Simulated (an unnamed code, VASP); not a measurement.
**GaGeTe in two plane-wave programs**

One calculation is typed for both programs; each brings its own data sets and cutoff. How far apart do they land?

Method: plane waves, with VASP 6.6.1 beside it; single point at PBEsol, in the unnamed code.

## Step 1: The structure

It takes space group R-3m (No. 166, trigonal). The conventional cell has a = 4.072 Å, b = 4.072 Å, c = 36.015 Å, α = 90.00°, β = 90.00°, γ = 120.00°. Nearest to Te lie 3 Ga at 2.67 Å. Nearest to Ge lie 1 Ga at 2.44 Å and 3 Ge at 2.48 Å. Nearest to Ga lie 1 Ge at 2.44 Å and 3 Te at 2.67 Å. Farther neighbours and most contacts between anions are not listed.

Structure file:

```xyz
6
Lattice="2.0361 1.1755 12.0049 -2.0361 1.1755 12.0049 0.0000 -2.3511 12.0049" Properties=species:S:1:pos:R:3 pbc="T T T"
Te    0.0000    0.0000   31.9222
Te    0.0000    0.0000    4.0925
Ge    0.0000    0.0000   24.4095
Ge    0.0000    0.0000   11.6053
Ga    0.0000    0.0000   26.8456
Ga    0.0000    0.0000    9.1691
```

## Step 2: VASP: single point, PBEsol

A single point gives forces, pressure and levels at one fixed geometry, so differences don't come from the geometry; what else differs is listed under the comparison.

Lines of VASP's logs that name or quote its potential files are left out.

INCAR reads:

```
SYSTEM = GaGeTe
PREC = Accurate
ENCUT = 410
EDIFF = 1E-05
NELM = 100
ISMEAR = 0
SIGMA = 0.05
LREAL = .FALSE.
ALGO = Normal
GGA = PS
NBANDS = 40
LORBIT = 11
LWAVE = .FALSE.
LCHARG = .FALSE.
KPAR = 4
```

POSCAR reads:

```
GaGeTe
1.0
    2.0360825463      1.1755328062     12.0049082522
   -2.0360825463      1.1755328062     12.0049082522
    0.0000000000     -2.3510656124     12.0049082522
Te Ge Ga
2 2 2
Direct
    0.8863652500      0.8863652500      0.8863652500
    0.1136347500      0.1136347500      0.1136347500
    0.6777631300      0.6777631300      0.6777631300
    0.3222368700      0.3222368700      0.3222368700
    0.7454070300      0.7454070300      0.7454070300
    0.2545929700      0.2545929700      0.2545929700
```

KPOINTS reads:

```
Automatic mesh
0
Gamma
6 6 6
0 0 0
```

Potentials, in the order of the species: Te, Ge_d and Ga_d (PBE family, release 64).

Command:

```console
mpirun -np 4 vasp_std
```

Numbers of over 12 decimals in the logs are rounded to 6 here.

The program printed:

```text
[banner, memory and clock lines left out]
running    4 mpi-ranks, on    1 nodes
 distrk:  each k-point on    1 cores,    4 groups
 distr:  one band on    1 cores,    1 groups

 POSCAR found type information on POSCAR TeGeGa
 POSCAR found :  3 types and       6 ions
|                                                                             |
|               ----> ADVICE to this user running VASP <----                  |
|                                                                             |
|     You enforced a specific xc type in the INCAR file but a different       |
|     [... a line on the potential file left out ...]
|     I HOPE YOU KNOW WHAT YOU ARE DOING!                                     |
|                                                                             |

 LDA part: xc-table for (Slater+PW92), standard interpolation
 POSCAR, INCAR and KPOINTS ok, starting setup
 FFT: planning ... GRIDC
 FFT: planning ... GRID_SOFT
 FFT: planning ... GRID
 WAVECAR not read
 entering main loop
       N       E                     dE             d eps       ncg     rms          rms(c)
DAV:   1     0.575206055695E+03    0.57521E+03   -0.27961E+04  2992   0.268E+03
DAV:   2     0.827471042505E+02   -0.49246E+03   -0.47585E+03  2632   0.767E+02
DAV:   3    -0.188723127265E+02   -0.10162E+03   -0.10007E+03  2992   0.196E+02
DAV:   4    -0.250578924703E+02   -0.61856E+01   -0.61673E+01  3112   0.574E+01
DAV:   5    -0.252563202855E+02   -0.19843E+00   -0.19839E+00  3256   0.103E+01    0.829E+00
DAV:   6    -0.249189078915E+02    0.33741E+00   -0.43007E-01  3296   0.682E+00    0.472E+00
DAV:   7    -0.248158239376E+02    0.10308E+00   -0.45578E-01  3032   0.398E+00    0.635E-01
DAV:   8    -0.248209500282E+02   -0.51261E-02   -0.11959E-01  3136   0.264E+00    0.548E-01
DAV:   9    -0.248215613474E+02   -0.61132E-03   -0.68204E-03  3256   0.683E-01    0.430E-01
DAV:  10    -0.248216336227E+02   -0.72275E-04   -0.12604E-03  3312   0.230E-01    0.709E-02
DAV:  11    -0.248216018392E+02    0.31783E-04   -0.84298E-04  3280   0.172E-01    0.688E-02
DAV:  12    -0.248216225516E+02   -0.20712E-04   -0.25400E-04  2656   0.966E-02    0.271E-02
DAV:  13    -0.248216307151E+02   -0.81634E-05   -0.14564E-05  2168   0.307E-02
   1 F= -.24821631E+02 E0= -.24821630E+02  d E =-.227097E-05
```

From OUTCAR (step 2):

```text
ion  position               nearest neighbor table
   1  0.886  0.886  0.886-   6 2.67   6 2.67   6 2.67
   2  0.114  0.114  0.114-   5 2.67   5 2.67   5 2.67
   3  0.678  0.678  0.678-   5 2.44   4 2.48   4 2.48   4 2.48
   4  0.322  0.322  0.322-   6 2.44   3 2.48   3 2.48   3 2.48
   5  0.745  0.745  0.745-   3 2.44   2 2.67   2 2.67   2 2.67
   6  0.255  0.255  0.255-   4 2.44   1 2.67   1 2.67   1 2.67

  LATTYP: Found a trigonal (rhomboedric) cell.
 ALAT       =    12.2329608704
 COS(alpha) =     0.9445938996

 Subroutine GETGRP returns: Found 12 space group operations
 (whereof 12 operations were pure point group operations)

The static configuration has the point symmetry D_3d.

 Found     32 irreducible k-points:

   k-points           NKPTS =     32   k-points in BZ     NKDIM =     32   number of bands    NBANDS=     40

   dimension x,y,z NGX =    84 NGY =   84 NGZ =   84
   dimension x,y,z NGXF=   168 NGYF=  168 NGZF=  168

   ENCUT  =  410.0 eV  30.13 Ry    5.49 a.u.  20.20 20.20 20.20*2*pi/ulx,y,z

   NELECT =      66.0000    total number of electrons

 k-points in reciprocal lattice and weights: Automatic mesh
   0.00000000  0.00000000  0.00000000       0.005
   0.16666667  0.00000000 -0.00000000       0.028
   0.33333333  0.00000000  0.00000000       0.028
   0.50000000  0.00000000 -0.00000000       0.014
   0.16666667  0.16666667 -0.00000000       0.028
   0.33333333  0.16666667  0.00000000       0.056
   0.50000000  0.16666667 -0.00000000       0.056
  -0.33333333  0.16666667  0.00000000       0.056
  -0.16666667  0.16666667  0.00000000       0.028
[...]
-0.33333333  0.50000000  0.33333333       0.028
   0.50000000  0.50000000  0.50000000       0.005

 average (electrostatic) potential at core
       1 -90.1528       2 -90.1528       3 -74.6080       4 -74.6080       5 -66.2651
       6 -66.2651

 E-fermi :   4.3345

 k-point     1 :       0.0000    0.0000    0.0000
  band No.  band energies     occupation
    ...
     29       3.1121      2.00000
     30       3.1121      2.00000
     31       3.1830      2.00000
     32       3.6029      2.00000
     33       3.6029      2.00000
     34       4.6539      0.00000
     35       5.3980      0.00000
     36       5.7454      0.00000
     37       6.8903      0.00000
     38       6.8903      0.00000
    ...

 k-point     2 :       0.1667    0.0000   -0.0000
  band No.  band energies     occupation
    ...
     29       2.4840      2.00000
     30       2.6028      2.00000
     31       2.6449      2.00000
     32       3.2093      2.00000
     33       3.4679      2.00000
     34       5.5819      0.00000
     35       6.0262      0.00000
     36       6.3601      0.00000
     37       6.8799      0.00000
     38       7.4543      0.00000
    ...

 k-point     3 :       0.3333    0.0000    0.0000
  band No.  band energies     occupation
    ...
     29       1.8138      2.00000
     30       1.9647      2.00000
     31       2.0602      2.00000
     32       2.5984      2.00000
     33       3.0561      2.00000
     34       5.0135      0.00000
     35       5.5317      0.00000
     36       5.9202      0.00000
     37       6.2928      0.00000
     38       7.8287      0.00000
    ...

  Total       -0.8001238     -0.8001238     -0.7129758      0.0000000     -0.0000000      0.0000000
  in kB       -7.4357972     -7.4357972     -6.6259039      0.0000000     -0.0000000      0.0000000
  external PRESSURE =      -7.1658328 kB  Pullay stress =       0.0000000 kB

  energy-cutoff  :      410.00
  volume of cell :      172.40
      direct lattice vectors                 reciprocal lattice vectors
     2.036082546  1.175532806 12.004908252     0.245569612  0.141779681  0.027766421
    -2.036082546  1.175532806 12.004908252    -0.245569612  0.141779681  0.027766421
     0.000000000 -2.351065612 12.004908252     0.000000000 -0.283559363  0.027766421

 POSITION                                       TOTAL-FORCE (eV/Angst)
 -----------------------------------------------------------------------------------
      0.00000      0.00000     31.92220         0.000000      0.000000     -0.040421
      0.00000      0.00000      4.09252         0.000000      0.000000      0.040421
      0.00000      0.00000     24.40945         0.000000      0.000000     -0.028334
      0.00000      0.00000     11.60527         0.000000     -0.000000      0.028334
      0.00000      0.00000     26.84563         0.000000     -0.000000     -0.036426
      0.00000      0.00000      9.16910         0.000000      0.000000      0.036426
 -----------------------------------------------------------------------------------
    total drift:                                0.000000      0.000000     -0.000000

  FREE ENERGIE OF THE ION-ELECTRON SYSTEM (eV)
  ---------------------------------------------------
  free  energy   TOTEN  =       -24.8216307151 eV

  energy  without entropy=      -24.8216284441  energy(sigma->0) =      -24.82162958

 total charge
# of ion       s       p       d       tot
------------------------------------------
    1        1.379   2.002   0.028   3.410
    2        1.379   2.002   0.028   3.410
    3        1.126   1.237  10.015  12.377
    4        1.126   1.237  10.015  12.377
    5        0.917   0.730   9.977  11.624
    6        0.917   0.730   9.977  11.624
--------------------------------------------------
tot          6.844   7.937  40.040  54.822

[... 3 further parts left out ...]
```

The gap is read on the k-mesh alone, so it is an upper bound where the band edges lie off the mesh. The PAW data sets were made with PBE, which is usual practice but a small mismatch for other functionals.

## Step 3: unnamed code: single point, PBEsol

The unnamed code runs on its default PAW (the set named soft_2) files.

The same cell, functional, mesh and smearing now go to the unnamed code, which takes its cutoff from its data sets.

input.yaml reads:

```yaml
crystal:
  lattice:
    - [2.0360825463, 1.1755328062, 12.0049082522]
    - [-2.0360825463, 1.1755328062, 12.0049082522]
    - [0.0, -2.3510656124, 12.0049082522]
  atoms:
    - { symbol: Te, position: [0.88636525, 0.88636525, 0.88636525] }
    - { symbol: Te, position: [0.11363475, 0.11363475, 0.11363475] }
    - { symbol: Ge, position: [0.67776313, 0.67776313, 0.67776313] }
    - { symbol: Ge, position: [0.32223687, 0.32223687, 0.32223687] }
    - { symbol: Ga, position: [0.74540703, 0.74540703, 0.74540703] }
    - { symbol: Ga, position: [0.25459297, 0.25459297, 0.25459297] }
hamiltonian:
  xc: pbesol
  pseudopotentials: { kind: paw }
kpoints:
  mp_grid: { grid: [6, 6, 6] }
scf:
  occupations: { method: gaussian, width: 0.05 }
  n_extra_bands: 5
output:
  forces: true
  stress: true
  eigenvalues: true
```

Command:

```console
dft run input.yaml --threads 4 --pin off --max-ram 9216MiB --backend cpu --events-out ev --progress --plain --runs-dir out
```

The program printed:

```text
basis.fft_grid_basis auto: the FFT boxes are laid along the combinations [[1, 0, -1], [0, 1, -1], [0, 0, 1]] of the cell's own vectors, 4.072, 4.072 and 12.233 Å long. The dense box has 30×30×90 points. Along the cell's own vectors, as sized, it would have 90×90×90, 9.00 times as many. Of the 12 symmetry operations that the crystal satisfies within crystal.symmetry.tolerance (time reversal apart; of a slab, those tha [...]
scf.n_extra_bands = 5 over 43 filled bands (N_el = 86.0): the run solves 48 bands
Engine: dft, aarch64-unknown-linux-gnu
Pseudopotentials: kind: paw
Pseudopotential: Te, paw, valence charge 16, recommended cutoff 420 eV (normal), Te.paw
Pseudopotential: Ge, paw, valence charge 14, recommended cutoff 420 eV (normal), Ge.paw
Pseudopotential: Ga, paw, valence charge 13, recommended cutoff 420 eV (normal), Ga.paw
Functional definition: PBEsol
  exchange = pbesol_x
  correlation = pbesol_c
Crystal: 6 atoms, lattice volume = 172.401 Å³
Basis set: ecut = 420 eV, 3383 PW (Γ), FFT grids on a1−a3, a2−a3, a3, exchange–correlation on 60×60×180 points (8 copies of the dense FFT grid, shifted against one another)
Bands: 48, of which v1, the nominal top of the filled ones, is band 43 counted from 1 (42 counted from 0)
Symmetry: 12 space group operations
Space group: R-3m (ITA 166), of the structure as read, at distance tolerance 5.6e-5 Å
k-points: 32 of 216
Non-local potential: Te, projectors of the file, l = 0: 2, l = 1: 2, l = 2: 2, l = 3: 2
Non-local potential: Ge, projectors of the file, l = 0: 2, l = 1: 2, l = 2: 3, l = 3: 1
Non-local potential: Ga, projectors of the file, l = 0: 2, l = 1: 2, l = 2: 3, l = 3: 1
PAW form: soft (Blöchl's): semilocal exchange-correlation on the pseudo side does not see the compensation charge
PAW frozen core: Te, regenerated for the run's functional, and the local potential with it (the file was generated under x = pbe(κ = 0.804, μ = 0.219515), c = pbe(β = 0.066725))
PAW frozen core: Ge, regenerated for the run's functional, and the local potential with it (the file was generated under x = pbe(κ = 0.804, μ = 0.219515), c = pbe(β = 0.066725))
PAW frozen core: Ga, regenerated for the run's functional, and the local potential with it (the file was generated under x = pbe(κ = 0.804, μ = 0.219515), c = pbe(β = 0.066725))
PAW one-centre angular grid: Te, 590 points (default); XC on 64 Gauss nodes
PAW one-centre angular grid: Ge, 590 points (default); XC on 64 Gauss nodes
PAW one-centre angular grid: Ga, 590 points (default); XC on 64 Gauss nodes
Initial density: superposition of atomic densities (neutral atoms: chi_scale 0, normalization atom), corrected by the library's trained network
Initial wavefunctions: pseudopotential atomic-orbital guess
Functional: x = pbesol(κ = 0.804, μ = 0.123457), c = pbesol(β = 0.046)
SCF iter   1: F=—  HF=-29797.635739 eV  |F-HF|=—  |Δ(HF+E_count)|=         —  Δρ=2.55e-3  dr2=1.62e-2  ethr=1.77e-3  ⟨swp⟩=6.4  Hψ=5862  notcnv=0
preconditioner: auto → Resta (q_TF=auto, 2.430 Å⁻¹)  ε∞=3.6  [insulator: Δε(μ)=0.258 eV  Ē_g=11.879 eV  σ=0.050 eV  W_gap=1.00  n_scr=44 (ndim 8)  ℏωp=19.2 eV  f_vac=0.118  D(μ)=0.00/eV (n_scr^D=0)  ε∞_Penn≈3.6]
SCF iter   2: F=—  HF=-29797.627549 eV  |F-HF|=—  |Δ(HF+E_count)|=   8.19e-3  Δρ=1.38e-3  dr2=4.65e-3  ethr=1.88e-5  ⟨swp⟩=2.2  Hψ=2875  notcnv=0
SCF iter   3: F=—  HF=-29797.627179 eV  |F-HF|=—  |Δ(HF+E_count)|=   3.70e-4  Δρ=3.90e-4  dr2=5.29e-4  ethr=5.41e-6  ⟨swp⟩=2.2  Hψ=2728  notcnv=0  defer=3
SCF iter   4: F=—  HF=-29797.627178 eV  |F-HF|=—  |Δ(HF+E_count)|=   1.07e-6  Δρ=1.73e-4  dr2=1.21e-4  ethr=6.15e-7  ⟨swp⟩=2.0  Hψ=2561  notcnv=0  defer=1
SCF iter   5: F=—  HF=-29797.627214 eV  |F-HF|=—  |Δ(HF+E_count)|=   3.61e-5  Δρ=6.97e-5  dr2=1.74e-5  ethr=1.40e-7  ⟨swp⟩=2.0  Hψ=1762  notcnv=0  defer=3
SCF iter   6: F=—  HF=-29797.627217 eV  |F-HF|=—  |Δ(HF+E_count)|=   3.01e-6  Δρ=2.33e-5  dr2=1.24e-6  ethr=2.02e-8  ⟨swp⟩=2.0  Hψ=2552  notcnv=0  defer=3
SCF iter   7: F=—  HF=-29797.627218 eV  |F-HF|=—  |Δ(HF+E_count)|=   9.75e-7  Δρ=9.34e-6  dr2=1.09e-7  ethr=1.44e-9  ⟨swp⟩=2.0  Hψ=2561  notcnv=0  defer=3
SCF iter   8: F=-29797.627218 eV  HF=-29797.627218 eV  |F-HF|=3.09e-8  |Δ(HF+E_count)|=   7.19e-8  Δρ=4.88e-6  dr2=2.78e-8  ethr=1.16e-10  ⟨swp⟩=9.0  Hψ=6410  notcnv=0
SCF 1 converged in 8 iterations: F = -29797.627218 eV  dr2 = 2.78e-8
  greatest PAW one-centre occupation: 0.998 electrons in one spin orbital (limit 2), on the Te atom at site 1 (counted from 0), in its partial waves of l = 2
SCF converged after 8 iterations
Free energy (F): -29797.627218 eV
Harris-Foulkes:  -29797.627218 eV  (|F-HF|=3.09e-8)
Internal energy: -29797.627216 eV  (E = F + TS)
E sigma→0 (E₀):  -29797.627217 eV
Entropy (-TS):   -0.000002 eV (-0.000 meV/atom)
Fermi energy:    7.285597 eV
--- Per-component energies (eV) ---
  E_band       = -1054.619124
  E_kinetic    = 814.881402
  E_local      = -13415.613890  (includes V_loc(G=0)·N_el)
  E_nonlocal   = 1075.280376
  E_hartree    = 6565.609349
  E_xc         = -532.759362
  E_vxc        = -452.633318  (∫ρ·V_xc dr)
  E_paw        = -17025.533607  (= ΣΔE_a)
  E_vpaw       = -2207.767617  (= ΣTr[D̂ρ^β])
  E_aug_tail   = 0.000010  (compensation charges beyond the density's cutoff)
  E_ewald      = -7283.802950
  E_core_change = 4.311458  (= ΣΔE_core)
  E_smearing   = -0.000002  (= −TS)
  E_closure    = 0.000000  (closes the sum)
  Σ components = -29797.627218   (vs F -29797.627218, Δ=0.00e0)
--- Forces (eV/Å), atoms counted from 1 ---
  atom   1  Te     0.00000000    -0.00000000    -0.01679812
  atom   2  Te     0.00000000     0.00000000     0.01679812
  atom   3  Ge     0.00000000     0.00000000    -0.03155565
  atom   4  Ge     0.00000000    -0.00000000     0.03155565
  atom   5  Ga    -0.00000000    -0.00000000    -0.00505128
  atom   6  Ga    -0.00000000     0.00000000     0.00505128
  max |Σ_I F_I| component: 5.20e-18 eV/Å
--- Stress (GPa, compression-positive) ---
       -0.583074       0.000000      -0.000000
        0.000000      -0.583074      -0.000000
        0.000000      -0.000000      -0.478822
  P = ⅓ Tr σ = -0.5483 GPa (-5.483 kbar)
--- Band table (eV; the first three rows and the last of 32) ---
  k-point 0: bands = [... 39 lower, 6.0704, 6.1414, 6.5578, 6.5578, 7.6004, 8.3776, 8.7156, 9.8434, ... 1 higher]
  k-point 1: bands = [... 39 lower, 5.5538, 5.6046, 6.1645, 6.4199, 8.5375, 8.9839, 9.3264, 9.8370, ... 1 higher]
  k-point 2: bands = [... 39 lower, 4.9260, 5.0075, 5.5546, 6.0056, 7.9744, 8.4807, 8.8900, 9.2501, ... 1 higher]
  k-point 31: bands = [... 39 lower, 5.9973, 6.5748, 6.5748, 7.1765, 7.3947, 7.9539, 8.7006, 9.8561, ... 1 higher]
```

Run time: 3.6 s. Hardware: 4 threads of Arm Neoverse V2, shared host; peak memory 0.66 GiB.

The run ends at a pressure of -0.55 GPa, with forces up to 0.032 eV/Å.

## Step 4: Comparison

Known differences besides the PAW data sets themselves: the data sets hold 86 valence electrons in the unnamed code (default PAW (the set named soft_2) files) and 66 in VASP; the cutoff is 420 eV in the unnamed code and 410 eV in VASP; the unnamed code makes its cores anew for this functional, VASP keeps those of its PBE data sets; VASP leaves aspherical gradient terms in its spheres out (LASPH is not set), the unnamed code keeps them. Total energies have different zeros and are not compared.

The two programs side by side:

```csv
quantity,unnamed code,VASP,difference
pressure (GPa),-0.55,-0.72,+0.17
gap on the k mesh (eV),0.218,0.218,0.000
```

Forces (eV/Å; atoms numbered as in POSCAR):

```csv
atom,"unnamed code x, y, z","VASP x, y, z"
Te1,"0.000, 0.000, -0.017","0.000, 0.000, -0.040"
Te2,"0.000, 0.000, 0.017","0.000, 0.000, 0.040"
Ge3,"0.000, 0.000, -0.032","0.000, 0.000, -0.028"
Ge4,"0.000, 0.000, 0.032","0.000, 0.000, 0.028"
Ga5,"0.000, 0.000, -0.005","0.000, 0.000, -0.036"
Ga6,"0.000, 0.000, 0.005","0.000, 0.000, 0.036"
```

The forces differ by 13 meV/Å r.m.s., which is 64.3 % of the r.m.s. force of 0.02 eV/Å (both taken over all components).

## Step 5: What moves the difference

The difference is large enough to ask for its cause, so further runs change the set-up of one program at a time, as the table lists.

```csv
run,r.m.s. force difference (meV/Å)
as above,13
"cores kept as stored, as VASP does, whose cores stay as stored",13
The unnamed code's larger PAW set (cutoff 1300 eV),13
norm-conserving potentials (cutoff 1120 eV),16
```

Wall times of the further runs, in the table's order: the unnamed code 3.7 s, the unnamed code 31 s and the unnamed code 13 s, on 4 threads of Arm Neoverse V2, shared host.

## Step 6: Summary of results

* r.m.s. force difference (single point, PBEsol): 13 meV/Å

What this shows: The r.m.s. force difference is 13 meV/Å (single point, PBEsol), beyond the 12 meV/Å picked in this series as the mark of a large difference. For single point, PBEsol: no further run halves the r.m.s. force difference; only the unnamed code's side was varied, and the unnamed code's runs with other potentials lie closer to each other than to VASP, which for this quantity points to VASP's side; this was not tested here. 1 further run on this material is not shown. Differences of this kind measure data sets and numerical settings, not the functional's error against experiment.

[Lines on the potential files, build, host, timing and source positions are cut from VASP's logs without a mark.]

[Logs are printed without paths, hosts, clocks, repeated set-up lines and the standing remarks that a program may print on its own settings, such as how far it seeks lower states.]

[Hosts, paths, dates, database ids (printed as entryN), source tags and the programs' standing remarks are cut or masked in the printed files.]
